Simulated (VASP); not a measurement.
# ScSi11N15 (a cell with a defect) in VASP: notebook

Aim: see how the results for ScSi11N15 (a cell with a defect) move with the level of theory and the settings. Levels: PBE, r2SCAN. Tasks: single point.

All numbers are computed with VASP 6.6.1; they aren't measurements. Logs are shortened: lines on timing, memory, paths and dates and some standing lists are left out, and cuts for length are marked.

## (1) The cell of the first run

The cell holds a defect, 27 atoms: a = 7.663 Å, b = 7.663 Å, c = 5.852 Å, α = 90.00°, β = 90.00°, γ = 120.00°.

## (2) Single point, PBE

Contents of INCAR:

```
PREC = Accurate ; ENCUT = 520
EDIFF = 1E-6 ; ISMEAR = 0
SIGMA = 0.01 ; LREAL = F
LASPH = T ; NELM = 120
ALGO = Normal ; ISIF = 2
LWAVE = F ; LCHARG = F
GGA = PE ; NBANDS = 84
NELECT = 128.0 ; GGA_COMPAT = F
```

Contents of KPOINTS:

```
Automatic mesh
0
Gamma
  1 1 1
  0.25 0.25 0.25
```

Contents of POSCAR:

```
ScSi11N15
1.0
    7.6633883300      0.0000000000      0.0000000000
   -3.8316941700      6.6366889800      0.0000000000
    0.0000000000      0.0000000000      5.8522780000
Si N Sc
11 15 1
Direct
    0.2197799436      0.8078216193      0.3617209854
    0.3935949387      0.2251056367      0.1245794745
    0.8078939209      0.5881577638      0.1255640251
    0.1726806908      0.3942352035      0.3712947020
    0.5830376072      0.7722045085      0.3627697247
    0.7639255156      0.1845774743      0.1250797376
    0.2197917595      0.8076288959      0.8862697908
    0.9376124705      0.7520270125      0.6248973473
    0.1739251731      0.3943697319      0.8757020942
    0.5833300988      0.7729594510      0.8848374521
    0.8078980787      0.0855795343      0.6241743311
    0.3265368087      0.6569163966      0.3784323420
    0.6539209680      0.3311275072      0.1296467665
    0.9560988653      0.6598705349      0.3661180590
    0.2963745746      0.9628055781      0.1241065282
    0.6689570413      0.7097710946      0.1238205515
    0.3357733875      0.3043361382      0.3702895528
    0.0247335283      0.3237957412      0.1230962906
    0.6778513115      0.0340949733      0.3711484237
    0.3268981145      0.6570277982      0.8640186849
    0.9554610851      0.6595743389      0.8840702414
    0.2175661422      0.9233402071      0.6245752051
    0.7252417451      0.7886705303      0.6242400070
    0.3399990421      0.3075165637      0.8785317535
    0.0266229185      0.3072189055      0.6241449074
    0.6772399220      0.0355823414      0.8770994144
    0.4580037823      0.2308299176      0.6226733726
```

Potentials or basis: VASP PAW PBE potentials, release 64 (Si, N, Sc_sv).

On the command line:

```bash
> cat potpaw_PBE.64/Si/POTCAR potpaw_PBE.64/N/POTCAR potpaw_PBE.64/Sc_sv/POTCAR > POTCAR
> mpirun -np 1 vasp_std > vasp.out
```

OUTCAR:

```text
PREC = Accurate
   ENCUT = 520
   EDIFF = 1E-6
   ISMEAR = 0
   LREAL = F
   LASPH = T
   NELM = 120
   ISIF = 2
   GGA = PE
   NELECT = 128.0

 ion  position               nearest neighbor table
   1  0.220  0.808  0.362-  12 1.72  15 1.73  14 1.75  22 1.78   8 2.51   7 2.78   5 2.93   4 3.01
                             3 3.06   7 3.07   2 3.11  27 3.20
   2  0.394  0.225  0.125-  24 1.70  17 1.70  13 1.74  15 1.76  27 2.95   9 2.97   4 2.97  27 2.98
                             3 3.00   6 3.01   1 3.11   7 3.11
   3  0.808  0.588  0.126-  13 1.72  14 1.72  21 1.72  16 1.73   6 2.94   2 3.00   5 3.05  10 3.06
                             1 3.06   7 3.07   8 3.14   8 3.15
   4  0.173  0.394  0.371-  17 1.70  12 1.75  18 1.75  25 1.77   9 2.90   9 2.95   2 2.97  11 3.00
                             1 3.01   5 3.03   6 3.07
   5  0.583  0.772  0.363-  12 1.71  16 1.71  19 1.76  23 1.85  11 2.63  10 2.80   1 2.93   4 3.03
                             3 3.05  10 3.06   6 3.08
   6  0.764  0.185  0.125-  13 1.71  18 1.73  19 1.75  26 1.76   3 2.94   2 3.01   4 3.07   5 3.08
                            11 3.08  10 3.08   9 3.09  11 3.09
   7  0.220  0.808  0.886-  20 1.72  15 1.73  21 1.76  22 1.77   8 2.51   1 2.78  10 2.93   9 3.01
                             1 3.07   3 3.07   2 3.11  27 3.21
   8  0.938  0.752  0.625-  14 1.71  21 1.71  23 1.78  22 1.87   7 2.51   1 2.51   3 3.14   3 3.15

   9  0.174  0.394  0.876-  24 1.71  20 1.75  18 1.75  25 1.77   4 2.90   4 2.95   2 2.97  11 3.00
                             7 3.01  10 3.03   6 3.09
  10  0.583  0.773  0.885-  20 1.71  16 1.71  26 1.77  23 1.84  11 2.63   5 2.80   7 2.93   9 3.03
                             5 3.06   3 3.06   6 3.08
  11  0.808  0.086  0.624-  25 1.69  19 1.72  26 1.72  23 2.03  10 2.63   5 2.63   4 3.00   9 3.00
                             6 3.08   6 3.09
  12  0.327  0.657  0.378-   5 1.71   1 1.72   4 1.75
  13  0.654  0.331  0.130-   6 1.71   3 1.72   2 1.74
  14  0.956  0.660  0.366-   8 1.71   3 1.72   1 1.75
  15  0.296  0.963  0.124-   1 1.73   7 1.73   2 1.76
  16  0.669  0.710  0.124-   5 1.71  10 1.71   3 1.73
  17  0.336  0.304  0.370-   4 1.70   2 1.70  27 1.98
  18  0.025  0.324  0.123-   6 1.73   4 1.75   9 1.75
  19  0.678  0.034  0.371-  11 1.72   6 1.75   5 1.76
  20  0.327  0.657  0.864-  10 1.71   7 1.72   9 1.75
  21  0.955  0.660  0.884-   8 1.71   3 1.72   7 1.76
  22  0.218  0.923  0.625-   7 1.77   1 1.78   8 1.87  27 2.15
  23  0.725  0.789  0.624-   8 1.78  10 1.84   5 1.85  11 2.03
  24  0.340  0.308  0.879-   2 1.70   9 1.71  27 1.98
  25  0.027  0.307  0.624-  11 1.69   9 1.77   4 1.77
  26  0.677  0.036  0.877-  11 1.72   6 1.76  10 1.77
  27  0.458  0.231  0.623-  17 1.98  24 1.98  22 2.15   2 2.95   2 2.98   1 3.20   7 3.21

  LATTYP: Found a hexagonal cell.
 ALAT       =     7.6633883300
 C/A-ratio  =     0.7636671597

  Lattice vectors:

 A1 = (   7.6633883300,   0.0000000000,   0.0000000000)
[... 172 lines left out ...]
   NUPDOWN=      -1.0000    fix difference up-down
   EMIN   =  10.00;   EMAX   =-10.00  energy-range for DOS
   EFERMI =   0.00;   METHOD = LEGACY
   ISMEAR =     0;   SIGMA  =   0.01  broadening in eV -4-tet -1-fermi 0-gaus
   EFERMI_NEDOS =   21; number of points for ismear=-14 and -15
   IALGO  =     38    algorithm
   IMIX   =      4    mixing-type and parameters
     AMIX     =   0.40;   BMIX     =  1.00
     AMIX_MAG =   1.60;   BMIX_MAG =  1.00
  volume/ion in A,a.u.               =      11.02        74.39
  Fermi-wavevector in a.u.,A,eV,Ry     =   1.235698  2.335131 20.775416  1.526950
  Thomas-Fermi vector in A             =   2.370337
   LORBIT       =      0    0 simple, 1 ext, 2 COOP (PROOUT), +10 PAW based schemes
   GGA     = PE    functional components
   LHFCALC =     F    Hartree Fock is set to
   AEXX    =    0.0000 exact exchange contribution
   IVDW    =     0    specifies the selected vdW correction
   LEPSILON=     F    determine dielectric tensor
   LRPA    =     F    only Hartree local field effects (RPA)
 non-spin polarized calculation
 Gauss-broadening in eV      SIGMA  =   0.01
  energy-cutoff  :      520.00
  volume of cell :      297.64
 maximum number of plane-waves:      8005
 NGX is ok and might be reduce to    60
   NGX = 29   NGY = 29   NGZ = 21

 number of electron     127.9999996 magnetization

 Free energy of the ion-electron system (eV)
  ---------------------------------------------------
  ext. energy  EPLUGINS =         0.00000000
  ---------------------------------------------------
  free energy    TOTEN  =      -232.85540031 eV

  energy without entropy =     -232.85540031  energy(sigma->0) =     -232.85540031

 E-fermi :   5.7870     XC(G=0): -10.5107

 val. band max:        5.7192051596   @ k =  -0.2500   0.5000   0.2500
 cond. band min:       9.2493472321   @ k =  -0.2500  -0.2500   0.2500
 fundamental gap:      3.5301420725
 Fermi energy:         5.7869570399

 k-point     1 :       0.2500    0.2500    0.2500
  band No.  band energies     occupation
      1     -42.3954      2.00000
      2     -21.1426      2.00000
      3     -21.1097      2.00000
      4     -21.0921      2.00000
      5     -11.7020      2.00000
      6     -11.1180      2.00000
[... 463 lines left out ...]
     75      11.7177      0.00000
     76      11.9709      0.00000
 [bands above 76 left out]

------------------------ aborting loop because EDIFF is reached ----------------------------------------

  FORCE on cell =-STRESS in cart. coord.  units (eV):
  Direction    XX          YY          ZZ          XY          YZ          ZX
  --------------------------------------------------------------------------------------
  -------------------------------------------------------------------------------------
  Total      -12.0494353    -12.2735251    -10.0701877     -3.5256005      0.1045156      0.3708078
  in kB      -64.8604608    -66.0667055    -54.2064418    -18.9778251      0.5625933      1.9960074
  external PRESSURE =     -61.7112027 kB  Pullay stress =       0.0000000 kB

 VOLUME and BASIS-vectors are now :
 -----------------------------------------------------------------------------
  energy-cutoff  :      520.00
  volume of cell :      297.64
      direct lattice vectors                 reciprocal lattice vectors
     7.663388330  0.000000000  0.000000000     0.130490582  0.075338772  0.000000000
    -3.831694170  6.636688980  0.000000000     0.000000000  0.150677545  0.000000000
     0.000000000  0.000000000  5.852278000     0.000000000  0.000000000  0.170873632

 POSITION                                       TOTAL-FORCE (eV/Angst)
 -----------------------------------------------------------------------------------
     -1.41107      5.36126      2.11689        -0.079685     -0.041025      0.045295
      2.15373      1.49396      0.72907        -0.049300      0.096327     -0.016604
      3.93756      3.90342      0.73484        -0.027091     -0.066877     -0.050252
     -0.18727      2.61642      2.17292        -0.013767      0.012537      0.013231
      1.50919      5.12488      2.12303         0.055047     -0.043190      0.007442
      5.14701      1.22498      0.73200         0.057471      0.042968     -0.077981
[... 19 lines left out ...]
      5.05361      0.23615      5.13303         0.007489      0.037900      0.066920
      2.62539      1.53195      3.64406         0.083180     -0.007388      0.036668
 -----------------------------------------------------------------------------------
    total drift:                                0.000119     -0.000300     -0.000275

  FREE ENERGIE OF THE ION-ELECTRON SYSTEM (eV)
  ---------------------------------------------------
  free  energy   TOTEN  =      -232.8554003148 eV

  energy  without entropy=     -232.8554003148  energy(sigma->0) =     -232.85540031
```

stdout:

```text
POSCAR found type information on POSCAR SiN Sc
 POSCAR found :  3 types and      27 ions
 scaLAPACK will be used
 -----------------------------------------------------------------------------
|                                                                             |
|                                                                             |
|     You have a (more or less) 'large supercell' and for larger cells it     |
|     might be more efficient to use real-space projection operators.         |
|     Therefore, try LREAL= Auto in the INCAR file.                           |
|     Mind: For very accurate calculation, you might also keep the            |
|     reciprocal projection scheme (i.e. LREAL=.FALSE.).                      |
|                                                                             |
 -----------------------------------------------------------------------------

 LDA part: xc-table for (Slater+PW92), standard interpolation
 POSCAR, INCAR and KPOINTS ok, starting setup
 FFT: planning ... GRIDC
 FFT: planning ... GRID_SOFT
 FFT: planning ... GRID
 WAVECAR not read
 entering main loop
 the old and the new charge density differ
 old charge density:   130.00000 new  128.00000
    0.415E+01
```

It took 4.7 min on 1 thread of Intel Xeon (Emerald Rapids), shared host; peak memory 0.49 GiB.

Results:

* Free energy: -232.8554 eV
* Largest force: 0.155 eV/Å

Forces on the atoms (eV/Å):
```
Si  -0.080 -0.041  0.045
Si  -0.049  0.096 -0.017
Si  -0.027 -0.067 -0.050
Si  -0.014  0.013  0.013
Si   0.055 -0.043  0.007
Si   0.057  0.043 -0.078
Si  -0.041 -0.084  0.025
Si   0.035 -0.051  0.017
Si  -0.006  0.030 -0.004
Si   0.022 -0.066  0.019
Si   0.054  0.088  0.037
N   -0.033 -0.028  0.060
N    0.071  0.076 -0.036
N    0.011  0.073  0.012
N    0.032 -0.079 -0.019
N    0.006 -0.005  0.018
N   -0.012  0.029 -0.151
N   -0.082 -0.075  0.040
N   -0.039  0.127 -0.073
N   -0.049  0.026  0.089
N    0.066  0.080 -0.071
N    0.026 -0.006 -0.035
N   -0.074  0.005  0.011
N   -0.039 -0.032  0.075
N    0.019 -0.141 -0.037
N    0.007  0.038  0.067
Sc   0.083 -0.007  0.037
```

Caveat: the cell carries a net charge on a neutralising background, which shifts energy and pressure; the cell is charged against a uniform background, so pressure and absolute levels hang on convention.

## (3) Single point, r2SCAN

POSCAR, as its differences from that of step 2:

```diff
@@ -2,5 +2,5 @@
 1.0
-    7.6633883300      0.0000000000      0.0000000000
-   -3.8316941700      6.6366889800      0.0000000000
-    0.0000000000      0.0000000000      5.8522780000
+    7.6633883346      0.0000000000      0.0000000000
+   -3.8316941673      6.6366889768      0.0000000000
+    0.0000000000      0.0000000000      5.8522779955
 Si N Sc
```

Contents of INCAR.step1:

```
PREC = Accurate
ENCUT = 580
ISMEAR = -1
SIGMA = 0.01
LREAL = False
LASPH = True
NELM = 120
NBANDS = 84
NELECT = 128.0
GGA = PE
ALGO = Normal
EDIFF = 1E-5
LWAVE = True
LCHARG = False
GGA_COMPAT = False
```

Contents of INCAR.step2:

```
PREC = Accurate
ENCUT = 580
EDIFF = 1E-6
ISMEAR = -1
SIGMA = 0.01
LREAL = False
LASPH = True
NELM = 120
ALGO = Normal
ISIF = 2
LWAVE = False
LCHARG = True
METAGGA = R2SCAN
LMIXTAU = True
LELF = True
LVHAR = True
NBANDS = 84
NELECT = 128.0
ISTART = 1
GGA_COMPAT = False
```

KPOINTS is that of step 2.

Potentials or basis: VASP PAW PBE potentials, release 64 (Si, N, Sc_sv).

On the command line:

```bash
> cat potpaw_PBE.64/Si/POTCAR potpaw_PBE.64/N/POTCAR potpaw_PBE.64/Sc_sv/POTCAR > POTCAR
> cp INCAR.step1 INCAR
> mpirun -np 1 vasp_std > vasp.out
> cp INCAR.step2 INCAR
> mpirun -np 1 vasp_std > vasp.out
```

It took 16 min on 1 thread of Intel Xeon (Emerald Rapids), shared host; peak memory 0.54 GiB.

Results (log left out):

| Item | Value |
| --- | --- |
| Free energy | -292.4999 eV |
| Largest force | 0.482 eV/Å |

Forces on the atoms (eV/Å):
```
Si  -0.160 -0.111  0.071
Si  -0.068  0.176 -0.014
Si  -0.018 -0.071 -0.049
Si   0.094  0.004  0.019
Si   0.013  0.035 -0.049
Si   0.034  0.094 -0.077
Si  -0.120 -0.149 -0.006
Si   0.132 -0.138  0.015
Si   0.093  0.026 -0.014
Si  -0.018  0.003  0.067
Si  -0.050  0.161  0.035
N   -0.025  0.050  0.014
N    0.120  0.081 -0.051
N   -0.009  0.237  0.048
N    0.024 -0.206 -0.018
N   -0.099  0.018  0.022
N   -0.175  0.054 -0.446
N   -0.063 -0.072  0.046
N    0.134  0.082 -0.010
N   -0.041  0.106  0.159
N    0.048  0.239 -0.112
N    0.075 -0.316 -0.033
N   -0.087  0.047  0.014
N   -0.203 -0.021  0.364
N    0.081 -0.283 -0.039
N    0.184 -0.011  0.005
Sc   0.106 -0.034  0.039
```

Levels at points of the mesh, in eV from the Fermi level:
```
           k point  band 61  band 62  band 63  band 64  band 65  band 66  band 67  band 68
(0.25, 0.25, 0.25)    -0.91    -0.80    -0.44    -0.37     3.56     4.00     4.09     4.36
```

Caveat: the cell carries a net charge on a neutralising background, which shifts energy and pressure; the cell is charged against a uniform background, so pressure and absolute levels hang on convention; the PAW data sets were made with another functional, which shifts forces and pressure a little.
